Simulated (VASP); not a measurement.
# A VASP study of PW (PBEsol): structure first, properties next, part 2 of 4

How well does PBEsol reproduce what experiment finds for PW? The cell is relaxed first, and properties follow on it. The start is a cell from a database of measured crystal structures.

VASP 6.6.1; PBEsol; plane waves and PAW (P, W).

So far. Step 2 (Full relaxation (PBEsol)): It ends with a largest force of 0.006 eV/Å and a pressure of 0.01 GPa. The volume lies -1.1 % from that of the database's start, which holds the thermal and zero-point expansion of its experiment. The relaxed cell has a, b, c = 5.682, 3.220, 6.224 Å (conventional setting).

## Step 3: Second relaxation

The basis stayed that of the start cell while the cell moved. A rerun from the cell reached resets it; the error of the finite cutoff stays.

INCAR reads:

```
SYSTEM = PW
PREC = Accurate
ENCUT = 400
EDIFF = 1E-06
NELM = 100
ISMEAR = 0
SIGMA = 0.05
LREAL = .FALSE.
ALGO = Normal
GGA = PS
NBANDS = 30
LASPH = .TRUE.
LORBIT = 11
LWAVE = .FALSE.
LCHARG = .FALSE.
KPAR = 4
IBRION = 2
NSW = 60
ISIF = 3
EDIFFG = -0.01
```

POSCAR reads:

```
PW
1.0
    5.6824651859      0.0000000000      0.0000000000
    0.0000000000      3.2196163211      0.0000000000
    0.0000000000      0.0000000000      6.2242241985
P W
4 4
Direct
    0.8191959534      0.7500000000      0.5645695826
    0.1808040466      0.2500000000      0.4354304174
    0.6808040466      0.2500000000      0.0645695826
    0.3191959534      0.7500000000      0.9354304174
    0.9869603303      0.7500000000      0.1879494890
    0.0130396697      0.2500000000      0.8120505110
    0.5130396697      0.2500000000      0.6879494890
    0.4869603303      0.7500000000      0.3120505110
```

KPOINTS reads:

```
Automatic mesh
0
Gamma
5 8 5
0 0 0
```

The projector-augmented-wave data sets are P and W (PBE family, release 64).

The run is started by

```sh
$ mpirun -np 4 vasp_std
```

Output:

```text
[banner, memory and clock lines left out]
running    4 mpi-ranks, on    1 nodes
 distrk:  each k-point on    1 cores,    4 groups
 distr:  one band on    1 cores,    1 groups

 POSCAR found type information on POSCAR P W
 POSCAR found :  2 types and       8 ions
 [... a notice as in an earlier step ...]

 LDA part: xc-table for (Slater+PW92), standard interpolation
 POSCAR, INCAR and KPOINTS ok, starting setup
 FFT: planning ... GRIDC
 FFT: planning ... GRID_SOFT
 FFT: planning ... GRID
 WAVECAR not read
 entering main loop
       N       E                     dE             d eps       ncg     rms          rms(c)
DAV:   1     0.126063388485E+03    0.12606E+03   -0.16750E+04  2700   0.106E+03
DAV:   2    -0.724645039292E+02   -0.19853E+03   -0.19014E+03  3406   0.262E+02
DAV:   3    -0.854202477707E+02   -0.12956E+02   -0.12558E+02  3728   0.588E+01
DAV:   4    -0.857580746839E+02   -0.33783E+00   -0.33349E+00  3644   0.954E+00
DAV:   5    -0.857656118881E+02   -0.75372E-02   -0.75101E-02  3590   0.136E+00    0.523E+01
DAV:   6    -0.827573990419E+02    0.30082E+01   -0.10524E+01  3984   0.131E+01    0.231E+01
DAV:   7    -0.822881467087E+02    0.46925E+00   -0.10482E+00  3330   0.493E+00    0.780E+00
DAV:   8    -0.822538713012E+02    0.34275E-01   -0.16675E-01  3636   0.201E+00    0.801E-01
DAV:   9    -0.822494749610E+02    0.43963E-02   -0.11782E-02  3324   0.519E-01    0.532E-01
DAV:  10    -0.822491152184E+02    0.35974E-03   -0.53272E-03  3610   0.328E-01    0.144E-01
DAV:  11    -0.822490447576E+02    0.70461E-04   -0.62747E-04  3458   0.114E-01    0.769E-02
DAV:  12    -0.822490519694E+02   -0.72117E-05   -0.77427E-05  3308   0.396E-02    0.500E-02
DAV:  13    -0.822490440717E+02    0.78976E-05   -0.32156E-05  3210   0.265E-02    0.718E-03
DAV:  14    -0.822490438422E+02    0.22958E-06   -0.41503E-06  2964   0.967E-03
   1 F= -.82249044E+02 E0= -.82246905E+02  d E =-.822490E+02
 curvature:   0.00 expect dE= 0.000E+00 dE for cont linesearch  0.000E+00
 trial: gam= 0.00000 g(F)=  0.703E-05 g(S)=  0.231E-05 ort = 0.000E+00 (trialstep = 0.100E+01)
 search vector abs. value=  0.934E-05
 reached required accuracy - stopping structural energy minimisation
```

It took 19 s on 4 MPI ranks of Intel Xeon 6975P-C (Granite Rapids), shared host; peak memory 0.9 GiB.

OUTCAR, selected parts (step 3):

```text
  LATTYP: Found a simple orthorhombic cell.
 ALAT       =     3.2196163211
 B/A-ratio  =     1.7649510436
 C/A-ratio  =     1.9332192341

 Found     45 irreducible k-points:

   ENCUT  =  400.0 eV  29.40 Ry    5.42 a.u.   9.27  5.25 10.15*2*pi/ulx,y,z

   NELECT =      44.0000    total number of electrons

 E-fermi :   9.5309

 k-point     1 :       0.0000    0.0000    0.0000
  band No.  band energies     occupation
    ...
     19       8.4366      2.00000
     20       8.5898      2.00000
     21       8.6024      2.00000
     22       8.8155      2.00000
     23       9.0602      2.00000
     24      10.0599      0.00000
     25      10.4794      0.00000
     26      10.6971      0.00000
     27      10.9131      0.00000
     28      11.3153      0.00000
    ...

 k-point     2 :       0.2000    0.0000    0.0000
  band No.  band energies     occupation
    ...
     19       8.2833      2.00000
     20       8.3546      2.00000
     21       8.3985      2.00000
     22       9.3010      2.00000
     23       9.4947      1.69468
     24      10.2114      0.00000
     25      10.2471      0.00000
     26      10.7212      0.00000
     27      10.9912      0.00000
     28      11.4075      0.00000
    ...

  Total       -0.0122760      0.0036447      0.0147794      0.0000000      0.0000000      0.0000000
  in kB       -0.1727196      0.0512804      0.2079421      0.0000000      0.0000000      0.0000000
  external PRESSURE =       0.0288343 kB  Pullay stress =       0.0000000 kB

  energy-cutoff  :      400.00
  volume of cell :      113.87
      direct lattice vectors                 reciprocal lattice vectors
     5.682465186  0.000000000  0.000000000     0.175979961  0.000000000  0.000000000
     0.000000000  3.219616321  0.000000000     0.000000000  0.310596015  0.000000000
     0.000000000  0.000000000  6.224224198     0.000000000  0.000000000  0.160662593

 POSITION                                       TOTAL-FORCE (eV/Angst)
 -----------------------------------------------------------------------------------
      4.65505      2.41471      3.51401        -0.002650      0.000000     -0.001620
      1.02741      0.80490      2.71022         0.002650     -0.000000      0.001620
      3.86865      0.80490      0.40190         0.002650      0.000000     -0.001620
      1.81382      2.41471      5.82233        -0.002650      0.000000      0.001620
      5.60837      2.41471      1.16984         0.002621      0.000000     -0.004462
      0.07410      0.80490      5.05438        -0.002621     -0.000000      0.004462
      2.91533      0.80490      4.28195        -0.002621     -0.000000     -0.004462
      2.76714      2.41471      1.94227         0.002621      0.000000      0.004462
 -----------------------------------------------------------------------------------
    total drift:                                0.000000     -0.000000      0.000000

  FREE ENERGIE OF THE ION-ELECTRON SYSTEM (eV)
  ---------------------------------------------------
  free  energy   TOTEN  =       -82.2490438422 eV

  energy  without entropy=      -82.2447665418  energy(sigma->0) =      -82.24690519

[... 7 parts as in an earlier step ...]

[... 6 further parts left out ...]
```

CONTCAR:

```
PW
   1.00000000000000
     5.6824651858999999    0.0000000000000000    0.0000000000000000
     0.0000000000000000    3.2196163211000002    0.0000000000000000
     0.0000000000000000    0.0000000000000000    6.2242241985000000
  P               W
     4     4
Direct
     0.8191959533999977    0.7500000000000000    0.5645695826000008
     0.1808040466000023    0.2500000000000000    0.4354304173999992
     0.6808040466000023    0.2500000000000000    0.0645695826000008
     0.3191959533999977    0.7500000000000000    0.9354304173999992
     0.9869603303000005    0.7500000000000000    0.1879494889999975
     0.0130396696999995    0.2500000000000000    0.8120505110000025
     0.5130396696999995    0.2500000000000000    0.6879494889999975
     0.4869603303000005    0.7500000000000000    0.3120505110000025
```

Little changed from the start: no atom moved by 0.005 Å and no cell edge by 0.1 %.

Numbers from this step:

| Item | Value |
| --- | --- |
| free energy (TOTEN) | -82.2490 eV |
| energy at zero smearing | -82.2469 eV |
| pressure | 0.002883 GPa |
| SCF cycles over all ionic steps | 14 |

It ends with a largest force of 0.005 eV/Å and a pressure of 0.00 GPa. The volume moved by under 0.01 %: the run met its threshold at the first step.

## Step 4: Density, ELF and potential (PBEsol)

The relaxed cell gets a fresh self-consistent run, on a basis set for its own volume, to fix the density and to check the remaining stress.

INCAR, as its differences from that of step 3:

```diff
@@ -14,7 +14,5 @@
 LWAVE = .FALSE.
-LCHARG = .FALSE.
-KPAR = 4
-IBRION = 2
-NSW = 60
-ISIF = 3
-EDIFFG = -0.01
+LCHARG = .TRUE.
+ISIF = 2
+LELF = .TRUE.
+LVHAR = .TRUE.
```

POSCAR is that of step 3.

KPOINTS is that of step 3.

The run is started by

```sh
$ mpirun -np 4 vasp_std
```

Output:

```text
[banner, memory and clock lines left out]
running    4 mpi-ranks, on    1 nodes
 distrk:  each k-point on    4 cores,    1 groups
 distr:  one band on    1 cores,    4 groups

 POSCAR found type information on POSCAR P W
 POSCAR found :  2 types and       8 ions
 [... a notice as in an earlier step ...]

 LDA part: xc-table for (Slater+PW92), standard interpolation
|                                                                             |
|           W    W    AA    RRRRR   N    N  II  N    N   GGGG   !!!           |
|           W    W   A  A   R    R  NN   N  II  NN   N  G    G  !!!           |
|           W    W  A    A  R    R  N N  N  II  N N  N  G       !!!           |
|           W WW W  AAAAAA  RRRRR   N  N N  II  N  N N  G  GGG   !            |
|           WW  WW  A    A  R   R   N   NN  II  N   NN  G    G                |
|           W    W  A    A  R    R  N    N  II  N    N   GGGG   !!!           |
|                                                                             |
|     The number of bands has been changed from the values supplied in        |
|     The orbitals not found in the WAVECAR file will be initialized with     |
|     random numbers, which is usually adequate. For correlated               |
|     calculations, however, you should redo the groundstate calculation.     |
|     I found NBANDS = 30. Now, NBANDS = 32.                                  |
|                                                                             |

 POSCAR, INCAR and KPOINTS ok, starting setup
 FFT: planning ... GRIDC
 FFT: planning ... GRID_SOFT
 FFT: planning ... GRID
 WAVECAR not read
 entering main loop
       N       E                     dE             d eps       ncg     rms          rms(c)
DAV:   1     0.123366109334E+03    0.12337E+03   -0.16665E+04  2880   0.998E+02
DAV:   2    -0.726112357881E+02   -0.19598E+03   -0.18544E+03  3552   0.251E+02
DAV:   3    -0.854487933025E+02   -0.12838E+02   -0.12315E+02  3976   0.556E+01
DAV:   4    -0.857592460944E+02   -0.31045E+00   -0.30744E+00  3896   0.908E+00
DAV:   5    -0.857657086497E+02   -0.64626E-02   -0.64558E-02  3936   0.122E+00    0.523E+01
DAV:   6    -0.827552819203E+02    0.30104E+01   -0.94316E+00  4328   0.123E+01    0.229E+01
DAV:   7    -0.822893726774E+02    0.46591E+00   -0.10484E+00  3600   0.474E+00    0.800E+00
DAV:   8    -0.822542032415E+02    0.35169E-01   -0.16918E-01  3944   0.192E+00    0.807E-01
DAV:   9    -0.822494376830E+02    0.47656E-02   -0.12266E-02  3536   0.506E-01    0.540E-01
DAV:  10    -0.822491317324E+02    0.30595E-03   -0.53032E-03  4016   0.315E-01    0.154E-01
DAV:  11    -0.822490455050E+02    0.86227E-04   -0.61225E-04  3592   0.108E-01    0.791E-02
DAV:  12    -0.822490521541E+02   -0.66491E-05   -0.74304E-05  3528   0.375E-02    0.512E-02
DAV:  13    -0.822490439747E+02    0.81794E-05   -0.33651E-05  3520   0.256E-02    0.674E-03
DAV:  14    -0.822490438342E+02    0.14046E-06   -0.37319E-06  3200   0.916E-03
   1 F= -.82249044E+02 E0= -.82246905E+02  d E =-.427731E-02
```

Elapsed: 17 s, on 4 MPI ranks; peak memory 0.63 GiB.

Parts of OUTCAR (step 4):

```text
 Found     45 irreducible k-points:

   k-points           NKPTS =     45   k-points in BZ     NKDIM =     45   number of bands    NBANDS=     32

   NELECT =      44.0000    total number of electrons

 E-fermi :   9.5309

 k-point     1 :       0.0000    0.0000    0.0000
  band No.  band energies     occupation
    ...
     19       8.4366      2.00000
     20       8.5898      2.00000
     21       8.6024      2.00000
     22       8.8155      2.00000
     23       9.0602      2.00000
     24      10.0599      0.00000
     25      10.4794      0.00000
     26      10.6970      0.00000
     27      10.9131      0.00000
     28      11.3152      0.00000
    ...

 k-point     2 :       0.2000    0.0000    0.0000
  band No.  band energies     occupation
    ...
     19       8.2833      2.00000
     20       8.3546      2.00000
     21       8.3985      2.00000
     22       9.3010      2.00000
     23       9.4947      1.69457
     24      10.2114      0.00000
     25      10.2470      0.00000
     26      10.7211      0.00000
     27      10.9911      0.00000
     28      11.4075      0.00000
    ...

  Total       -0.0123564      0.0032502      0.0147043      0.0000000      0.0000000      0.0000000
  in kB       -0.1738501      0.0457290      0.2068854      0.0000000      0.0000000      0.0000000
  external PRESSURE =       0.0262548 kB  Pullay stress =       0.0000000 kB

 POSITION                                       TOTAL-FORCE (eV/Angst)
 -----------------------------------------------------------------------------------
      4.65505      2.41471      3.51401        -0.002781     -0.000000     -0.001592
      1.02741      0.80490      2.71022         0.002781     -0.000000      0.001592
      3.86865      0.80490      0.40190         0.002781     -0.000000     -0.001592
      1.81382      2.41471      5.82233        -0.002781     -0.000000      0.001592
      5.60837      2.41471      1.16984         0.002629      0.000000     -0.004540
      0.07410      0.80490      5.05438        -0.002629      0.000000      0.004540
      2.91533      0.80490      4.28195        -0.002629     -0.000000     -0.004540
      2.76714      2.41471      1.94227         0.002629     -0.000000      0.004540
 -----------------------------------------------------------------------------------
    total drift:                                0.000000     -0.000000      0.000000

  FREE ENERGIE OF THE ION-ELECTRON SYSTEM (eV)
  ---------------------------------------------------
  free  energy   TOTEN  =       -82.2490438342 eV

  energy  without entropy=      -82.2447665285  energy(sigma->0) =      -82.24690518

[... 10 parts as in an earlier step ...]

[... 4 further parts left out ...]
```

Numbers from this step:

| Quantity | Value |
| --- | --- |
| SCF cycles | 14 |
| bands | 32 |
| pressure | 0.002625 GPa |

Valence electrons inside each PAW sphere by angular momentum. Sphere charges, by row:

```csv
atom,s (e),p (e),d (e),tot (e)
P1,0.999,1.492,0,2.491
P2,0.999,1.492,0,2.491
P3,0.999,1.492,0,2.491
P4,0.999,1.492,0,2.491
W5,0.575,0.706,4.418,5.7
W6,0.575,0.706,4.418,5.7
W7,0.575,0.706,4.418,5.7
W8,0.575,0.706,4.418,5.7
```

Electrostatic potential energy in the ac plane at fractional y = 0.250, with atoms of P and W within 0.2 Å of it. With pseudopotentials it is smooth inside the atoms' cores, unlike the true potential.

Ten even steps from '0' (-79 eV) to '9' (3 eV), each cell a mean:
```
7889999998557888
6678999998889876
5678998878899876
5678987666789876
6678987656789876
8889987656789988
9888987666789999
9855788878899999
8400279999999999
8300179999999999
8511489999999999
9876899999999999
9999999999999999
9999999998768999
9999999985114899
9999999983001799
9999999984003799
```
Columns run along a (5.7 Å; values clipped at the 3rd and 97th percentile), rows up along c (6.2 Å). Atoms in or near the plane, at fractional coordinates: P at (0.18, 0.44), P at (0.68, 0.06), W at (0.01, 0.81), W at (0.51, 0.69).

ELF in the ac plane at fractional y = 0.250, with atoms of P and W within 0.2 Å of it. It is the smooth field of the valence electrons, not physical close to the nuclei.

Ten even steps from '0' (0.00) to '9' (0.84), each cell a mean:
```
2222222369999731
0012333357997410
0012442223465310
0013431000134310
0013431000134320
2346531000124422
5799741000123333
7999973222222223
7865786334321112
7732687544310003
8975786444210014
7987665444321124
6665433467654434
4432112479877654
4421001489757864
4431000377326875
3432101368657863
```
Columns run along a (5.7 Å), rows up along c (6.2 Å). Atoms in or near the plane, at fractional coordinates: P at (0.18, 0.44), P at (0.68, 0.06), W at (0.01, 0.81), W at (0.51, 0.69).

Valence density in the ac plane at fractional y = 0.250, with atoms of P and W within 0.2 Å of it. It is the smooth field of the valence electrons, not physical close to the nuclei.

Values in e/Å³, 17 rows by 16 columns, each cell a mean:
```
 0.49  0.43  0.30  0.23  0.19  0.18  0.19  0.24  0.39  0.62  0.77  0.76  0.69  0.53  0.43  0.43
 0.65  0.59  0.44  0.31  0.26  0.25  0.25  0.29  0.38  0.48  0.55  0.54  0.47  0.43  0.47  0.55
 0.82  0.69  0.54  0.38  0.30  0.30  0.34  0.43  0.50  0.47  0.41  0.36  0.35  0.40  0.56  0.70
 0.80  0.66  0.52  0.38  0.31  0.34  0.45  0.57  0.64  0.55  0.43  0.33  0.31  0.38  0.54  0.67
 0.64  0.54  0.42  0.34  0.31  0.38  0.54  0.68  0.79  0.67  0.53  0.37  0.31  0.34  0.44  0.57
 0.49  0.47  0.41  0.37  0.35  0.40  0.56  0.70  0.80  0.69  0.54  0.37  0.30  0.30  0.34  0.42
 0.38  0.49  0.56  0.55  0.48  0.43  0.47  0.55  0.64  0.59  0.43  0.30  0.26  0.25  0.25  0.29
 0.39  0.63  0.76  0.76  0.70  0.53  0.42  0.43  0.48  0.43  0.30  0.22  0.19  0.18  0.18  0.23
 0.43  0.64  0.41  0.30  0.67  0.66  0.43  0.34  0.31  0.27  0.21  0.16  0.13  0.12  0.13  0.21
 0.46  0.60  0.11 -0.08  0.55  0.67  0.42  0.30  0.25  0.21  0.16  0.12  0.09  0.08  0.11  0.20
 0.44  0.69  0.58  0.46  0.64  0.55  0.36  0.27  0.23  0.20  0.15  0.11  0.09  0.09  0.12  0.21
 0.37  0.54  0.61  0.56  0.48  0.36  0.28  0.25  0.24  0.23  0.19  0.15  0.13  0.12  0.15  0.22
 0.29  0.33  0.34  0.30  0.25  0.21  0.20  0.23  0.29  0.34  0.35  0.31  0.25  0.21  0.20  0.23
 0.24  0.23  0.19  0.15  0.13  0.12  0.15  0.22  0.36  0.54  0.63  0.57  0.49  0.37  0.28  0.25
 0.23  0.20  0.15  0.11  0.09  0.09  0.12  0.22  0.44  0.68  0.56  0.44  0.63  0.56  0.37  0.27
 0.25  0.21  0.16  0.12  0.09  0.08  0.11  0.21  0.45  0.61  0.10 -0.08  0.55  0.66  0.43  0.30
 0.31  0.27  0.21  0.16  0.13  0.12  0.13  0.22  0.43  0.64  0.42  0.31  0.68  0.65  0.44  0.33
```
Columns run along a (5.7 Å), rows up along c (6.2 Å). Atoms in or near the plane, at fractional coordinates: P at (0.18, 0.44), P at (0.68, 0.06), W at (0.01, 0.81), W at (0.51, 0.69).

In this run the pressure is 0.00 GPa, small enough to go on.

[end of part 2 of 4]

[Lines on the potential files, build, host, timing and source positions are cut from VASP's logs without a mark.]

[Logs are printed without paths, hosts, clocks, repeated set-up lines and the standing remarks that a program may print on its own settings, such as how far it seeks lower states.]

[Hosts, paths, dates, database ids (printed as entryN), source tags and the programs' standing remarks are cut or masked in the printed files.]

[A measured line is paired with the nearest computed mode of its activity, which favours agreement.]

[In band tables of VASP the shares of atoms and orbitals are scaled to a sum of 1 inside the atoms' spheres.]
